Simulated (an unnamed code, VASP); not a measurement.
# SiO2 in two plane-wave programs, part 2 of 2

Aim: how closely do two programs agree when they are given the same cell, functional and k mesh?  The structure shown is frame 20 of the unnamed code's trajectory.

VASP 6.6.1 and the unnamed code.

So far: The starting structure; the unnamed code: dynamics, PBEsol.

## (3) VASP: single point, PBEsol

Level of this step: PBEsol; plane waves and PAW (Si, O) (VASP).

The same cell, functional, mesh and smearing now go to VASP, with its own data sets and cutoff.

Lines of VASP's logs that name or quote its potential files are left out.

The input, INCAR:

```
SYSTEM = SiO2
PREC = Accurate
ENCUT = 520
EDIFF = 1E-06
NELM = 120
ISMEAR = -1
SIGMA = 0.02
LREAL = .FALSE.
ALGO = Normal
GGA = PS
NBANDS = 88
LORBIT = 11
LWAVE = .FALSE.
LCHARG = .FALSE.
ISIF = 2
LASPH = .TRUE.
GGA_COMPAT = .FALSE.
EFERMI = MIDGAP
KPAR = 4
```

The input, POSCAR:

```
SiO2
1.0
    2.3740500000      2.3740500000      3.7440000000
   -7.1221500000      2.3740500000      3.7440000000
    2.3740500000     -7.1221500000      3.7440000000
Si O
8 16
Direct
    0.5054046723      0.6286316552      0.3769196020
    0.4943369771      0.1258602810      0.8778615026
    0.9920695912      0.1257850115      0.3758972669
    0.9926895360      0.6319100467      0.8818632912
    0.0019571285      0.5056915547      0.5019333146
    0.0021484513      0.0020416126      0.9988256947
    0.5022900962      0.0030398587      0.4977715408
    0.4952405649      0.5012825895      0.9950767387
    0.4545969119      0.6174113432      0.1847860826
    0.4601043931      0.1198586455      0.6857687990
    0.9442165998      0.1240078492      0.1860108609
    0.9297685582      0.6254387114      0.6919943863
    0.4368574428      0.8141585923      0.5067467855
    0.4449787827      0.3125389375      0.9947365534
    0.9418511131      0.3181717708      0.4889608233
    0.9318516685      0.8184108283      0.0002781015
    0.3175015002      0.5021925479      0.4433492211
    0.3110127011      0.0015726192      0.9418612609
    0.8193808567      0.9954014496      0.4369062621
    0.8091275416      0.5106571029      0.9440914240
    0.8092720867      0.5675997025      0.3800972278
    0.8017799981      0.0582140866      0.8759856162
    0.3084435009      0.0606412656      0.3754368681
    0.3109233831      0.5590477575      0.8656364983
```

The input, KPOINTS:

```
Automatic mesh
0
Gamma
4 2 2
0 0 0
```

PAW data sets: Si and O (PBE family, release 64).

Run with:

```
$ mpirun -np 4 vasp_std
```

Numbers of over 12 decimals in the logs are rounded to 6 here.

The log of the run:

```text
[banner, memory and clock lines left out]
running    4 mpi-ranks, on    1 nodes
 distrk:  each k-point on    1 cores,    4 groups
 distr:  one band on    1 cores,    1 groups

 POSCAR found type information on POSCAR SiO
 POSCAR found :  2 types and      24 ions
|                                                                             |
|               ----> ADVICE to this user running VASP <----                  |
|                                                                             |
|     You have a (more or less) 'large supercell' and for larger cells it     |
|     might be more efficient to use real-space projection operators.         |
|     Therefore, try LREAL= Auto in the INCAR file.                           |
|     Mind: For very accurate calculation, you might also keep the            |
|     reciprocal projection scheme (i.e. LREAL=.FALSE.).                      |
|                                                                             |

|                                                                             |
|               ----> ADVICE to this user running VASP <----                  |
|                                                                             |
|     You enforced a specific xc type in the INCAR file but a different       |
|     [... a line on the potential file left out ...]
|     I HOPE YOU KNOW WHAT YOU ARE DOING!                                     |
|                                                                             |

 LDA part: xc-table for (Slater+PW92), standard interpolation
 POSCAR, INCAR and KPOINTS ok, starting setup
 FFT: planning ... GRIDC
 FFT: planning ... GRID_SOFT
 FFT: planning ... GRID
 WAVECAR not read
 entering main loop
       N       E                     dE             d eps       ncg     rms          rms(c)
DAV:   1     0.803453113160E+03    0.80345E+03   -0.65522E+04  2112   0.133E+03
DAV:   2    -0.153188480754E+03   -0.95664E+03   -0.92940E+03  2568   0.314E+02
DAV:   3    -0.219216142803E+03   -0.66028E+02   -0.65646E+02  2616   0.868E+01
DAV:   4    -0.220158747535E+03   -0.94260E+00   -0.94029E+00  2592   0.113E+01
DAV:   5    -0.220177326571E+03   -0.18579E-01   -0.18563E-01  2576   0.149E+00    0.405E+01
DAV:   6    -0.196955115632E+03    0.23222E+02   -0.86886E+01  2504   0.304E+01    0.200E+01
DAV:   7    -0.196760298534E+03    0.19482E+00   -0.25478E+00  2488   0.488E+00    0.717E+00
DAV:   8    -0.196671482120E+03    0.88816E-01   -0.13979E-01  2616   0.166E+00    0.272E+00
DAV:   9    -0.196685049932E+03   -0.13568E-01   -0.63458E-02  2376   0.111E+00    0.502E-01
DAV:  10    -0.196689991004E+03   -0.49411E-02   -0.58193E-03  2560   0.294E-01    0.226E-01
DAV:  11    -0.196691971052E+03   -0.19800E-02   -0.14834E-03  2448   0.145E-01    0.485E-02
DAV:  12    -0.196692149746E+03   -0.17869E-03   -0.14252E-04  2752   0.624E-02    0.242E-02
DAV:  13    -0.196692219265E+03   -0.69518E-04   -0.80699E-05  2360   0.360E-02    0.221E-02
DAV:  14    -0.196692230924E+03   -0.11659E-04   -0.12555E-05  2568   0.179E-02    0.116E-02
DAV:  15    -0.196692232009E+03   -0.10856E-05   -0.51898E-06  2376   0.960E-03    0.325E-03
DAV:  16    -0.196692232065E+03   -0.55436E-07   -0.84289E-07  1824   0.527E-03
   1 F= -.19669223E+03 E0= -.19669223E+03  d E =0.000000E+00
```

Parts of OUTCAR (step 3):

```text
ion  position               nearest neighbor table
   1  0.505  0.629  0.377-  21 1.58   9 1.63  13 1.63  17 1.65   5 3.00   7 3.02   5 3.03   8 3.08

  LATTYP: Found a base centered monoclinic cell.
 ALAT       =    10.0577856022
 B/A-ratio  =     1.3352496625
 C/A-ratio  =     0.5000000000
 COS(beta)  =    -0.1085541694

 Subroutine GETGRP returns: Found  1 space group operations
 (whereof  1 operations were pure point group operations)

The static configuration has the point symmetry C_1 .

 Found     12 irreducible k-points:

   k-points           NKPTS =     12   k-points in BZ     NKDIM =     12   number of bands    NBANDS=     88

   dimension x,y,z NGX =    40 NGY =   64 NGZ =   64
   dimension x,y,z NGXF=    80 NGYF=  128 NGZF=  128

   ENCUT  =  520.0 eV  38.22 Ry    6.18 a.u.   9.35 15.60 15.60*2*pi/ulx,y,z

   NELECT =     128.0000    total number of electrons

 k-points in reciprocal lattice and weights: Automatic mesh
   0.00000000  0.00000000  0.00000000       0.062
   0.25000000  0.00000000  0.00000000       0.125
   0.50000000  0.00000000  0.00000000       0.062
   0.00000000  0.50000000  0.00000000       0.062
   0.00000000  0.00000000  0.50000000       0.062
   0.25000000  0.50000000  0.00000000       0.125
  -0.25000000  0.00000000  0.50000000       0.125
   0.50000000  0.50000000 -0.00000000       0.062
   0.50000000 -0.00000000  0.50000000       0.062
   0.00000000  0.50000000  0.50000000       0.062
   0.25000000  0.50000000  0.50000000       0.125
   0.50000000  0.50000000  0.50000000       0.062

 average (electrostatic) potential at core
       1 -87.0223       2 -87.1245       3 -87.2551       4 -87.1026       5 -87.0010
       6 -87.1010       7 -87.1683       8 -87.2031       9 -73.2623      10 -73.2758
      11 -73.2384      12 -73.0309      13 -73.0618      14 -73.4590      15 -73.2879
      16 -73.4544      17 -73.0457      18 -73.5716      19 -73.5124      20 -73.3200
      21 -73.2389      22 -73.1617      23 -73.3221      24 -73.3428

 E-fermi :   2.8295

 k-point     1 :       0.0000    0.0000    0.0000
  band No.  band energies     occupation
    ...
     60      -0.3691      2.00000
     61      -0.3321      2.00000
     62      -0.3064      2.00000
     63      -0.1329      2.00000
     64      -0.0863      2.00000
     65       5.7453      0.00000
     66       7.8092      0.00000
     67       8.1053      0.00000
     68       8.3579      0.00000
     69       8.9308      0.00000
    ...

 k-point     2 :       0.2500    0.0000    0.0000
  band No.  band energies     occupation
    ...
     60      -0.3808      2.00000
     61      -0.3430      2.00000
     62      -0.2858      2.00000
     63      -0.1700      2.00000
     64      -0.1157      2.00000
     65       6.3941      0.00000
     66       8.1668      0.00000
     67       8.4415      0.00000
     68       8.6978      0.00000
     69       8.9695      0.00000
    ...

 k-point     3 :       0.5000    0.0000    0.0000
  band No.  band energies     occupation
    ...
     60      -0.4348      2.00000
     61      -0.3522      2.00000
     62      -0.2826      2.00000
     63      -0.2246      2.00000
     64      -0.1622      2.00000
     65       7.7034      0.00000
     66       7.8634      0.00000
     67       8.7710      0.00000
     68       8.8910      0.00000
     69       9.0305      0.00000
    ...

  Total        7.7115534      7.3224148      3.5404737      0.8697992      2.0262098     -1.6821506
  in kB       36.5945916     34.7479643     16.8010493      4.1275663      9.6152250     -7.9825182
  external PRESSURE =      29.3812017 kB  Pullay stress =       0.0000000 kB

  energy-cutoff  :      520.00
  volume of cell :      337.63
      direct lattice vectors                 reciprocal lattice vectors
     2.374050000  2.374050000  3.744000000     0.105305280  0.105305280  0.133547009
    -7.122150000  2.374050000  3.744000000    -0.105305280  0.000000000  0.066773504
     2.374050000 -7.122150000  3.744000000     0.000000000 -0.105305280  0.066773504

 POSITION                                       TOTAL-FORCE (eV/Angst)
 -----------------------------------------------------------------------------------
     -2.38253      0.00778      5.65702        -0.482789     -0.971444     -0.992055
      2.36127     -4.77988      5.60873         0.706997      1.049379     -0.207605
      2.35176     -0.02335      5.59261         0.179924      1.147896      0.861396
     -0.05028     -2.42388      9.38420         0.625426      1.845100     -0.214122
     -2.40535     -2.36966      3.77987        -0.308246     -0.045824      0.719142
      2.36182     -7.10384      3.75529        -0.893076     -0.628967     -0.660340
      2.35255     -2.34552      3.75561         1.403486     -0.578772     -0.665701
     -0.03212     -4.72129      7.45655         0.273767      0.110299      0.279904
     -2.87937      1.22893      4.70544        -0.765722     -0.809450      0.068951
      1.86671     -3.50729      4.73890        -0.851079     -0.642133      0.053828
      1.80001      1.21122      4.69586        -0.248344     -0.439337      0.062184
     -0.60432     -1.23635      8.41352         0.015176      0.254895     -0.061434
     -3.55840     -0.63915      6.58106        -0.558434      0.820452      0.049582
      1.19201     -5.28628      6.56044        -0.663639     -0.434187      0.165522
      1.13075     -0.49110      6.54819         1.094432     -0.798189     -0.786535
     -3.61592      4.15323      6.55402         0.468181     -0.373691      0.156655
     -1.77039     -1.21161      4.72883        -0.564361      0.433139      0.144501
      2.96318     -5.96598      4.69665         0.061033      0.584237      0.091609
     -4.10691      1.19667      8.43032        -0.491390     -0.162904     -0.361640
      0.52525     -3.59073      8.47595         0.579713     -0.388441     -0.616504
     -1.21891      0.56165      6.57809         0.707701      0.691975      0.856110
      3.56849     -4.19723      6.49951         0.600505      0.197199      0.915129
      1.19167     -1.79769      2.78749        -0.426943     -0.016402     -0.026923
     -1.18841     -4.09984      6.49812        -0.462317     -0.844831      0.168347
 -----------------------------------------------------------------------------------
    total drift:                               -0.000259     -0.000598     -0.000004

  FREE ENERGIE OF THE ION-ELECTRON SYSTEM (eV)
  ---------------------------------------------------
  free  energy   TOTEN  =      -196.6922320648 eV

  energy  without entropy=     -196.6922320648  energy(sigma->0) =     -196.69223206

 total charge
# of ion       s       p       d       tot
------------------------------------------
    1        0.653   1.006   0.000   1.659
    2        0.658   1.031   0.000   1.689
    3        0.650   0.997   0.000   1.647
    4        0.657   1.017   0.000   1.674
    5        0.653   1.011   0.000   1.663
    6        0.661   1.032   0.000   1.693
    7        0.653   1.003   0.000   1.657
    8        0.653   1.010   0.000   1.663
    9        1.543   3.689   0.000   5.232
   10        1.545   3.699   0.000   5.244
   11        1.547   3.683   0.000   5.230
   12        1.545   3.666   0.000   5.212
   13        1.550   3.639   0.000   5.189
   14        1.549   3.695   0.000   5.244
   15        1.545   3.698   0.000   5.243
   16        1.552   3.695   0.000   5.246
   17        1.548   3.650   0.000   5.198
   18        1.553   3.687   0.000   5.240
   19        1.554   3.658   0.000   5.211
   20        1.550   3.697   0.000   5.247
   21        1.549   3.702   0.000   5.251
   22        1.548   3.682   0.000   5.230
   23        1.547   3.666   0.000   5.213
   24        1.551   3.637   0.000   5.188
--------------------------------------------------
tot         30.012  66.951   0.000  96.963

[... 3 further parts left out ...]
```

The gap is read on the k-mesh alone, so it is an upper bound where the band edges lie off the mesh. The PAW data sets were made with PBE, which is usual practice but a small mismatch for other functionals.

## (4) Differences

Known differences besides the PAW data sets themselves: the cutoff is 420 eV in the unnamed code and 520 eV in VASP; the unnamed code makes its cores anew for this functional, VASP keeps those of its PBE data sets. Total energies have different zeros and are not compared.

Forces on 10 of the 24 atoms, picked by the larger force of the two programs (eV/Å; atoms numbered as in POSCAR):

| atom | unnamed code x, y, z | VASP x, y, z |
| --- | --- | --- |
| Si1 | -0.471, -0.976, -0.963 | -0.483, -0.971, -0.992 |
| Si2 | 0.706, 1.043, -0.192 | 0.707, 1.049, -0.208 |
| Si3 | 0.186, 1.136, 0.841 | 0.180, 1.148, 0.861 |
| Si4 | 0.615, 1.827, -0.226 | 0.625, 1.845, -0.214 |
| Si6 | -0.877, -0.626, -0.650 | -0.893, -0.629, -0.660 |
| Si7 | 1.388, -0.583, -0.660 | 1.403, -0.579, -0.666 |
| O9 | -0.735, -0.791, 0.059 | -0.766, -0.809, 0.069 |
| O15 | 1.080, -0.769, -0.776 | 1.094, -0.798, -0.787 |
| O21 | 0.690, 0.656, 0.837 | 0.708, 0.692, 0.856 |
| O22 | 0.585, 0.163, 0.902 | 0.601, 0.197, 0.915 |

The forces differ by 19 meV/Å r.m.s., which is 3.0 % of the r.m.s. force of 0.63 eV/Å (both taken over all components).

## (5) Summary of results

```yaml
r_m_s_force_difference_single_point_pbesol: 3.0 % of the r.m.s. force
```

The r.m.s. force difference is 3.0 % of the r.m.s. force (single point, PBEsol), at about the 3 % picked in this series as the mark of a large difference. No further run finished for the single point, PBEsol pair, so its cause stays open. 2 further runs on this material are not shown. How closely two codes agree says nothing of how well the functional describes the real material.

[Lines on the potential files, build, host, timing and source positions are cut from VASP's logs without a mark.]

[Logs are printed without paths, hosts, clocks, repeated set-up lines and the standing remarks that a program may print on its own settings, such as how far it seeks lower states.]

[Hosts, paths, dates, database ids (printed as entryN), source tags and the programs' standing remarks are cut or masked in the printed files.]
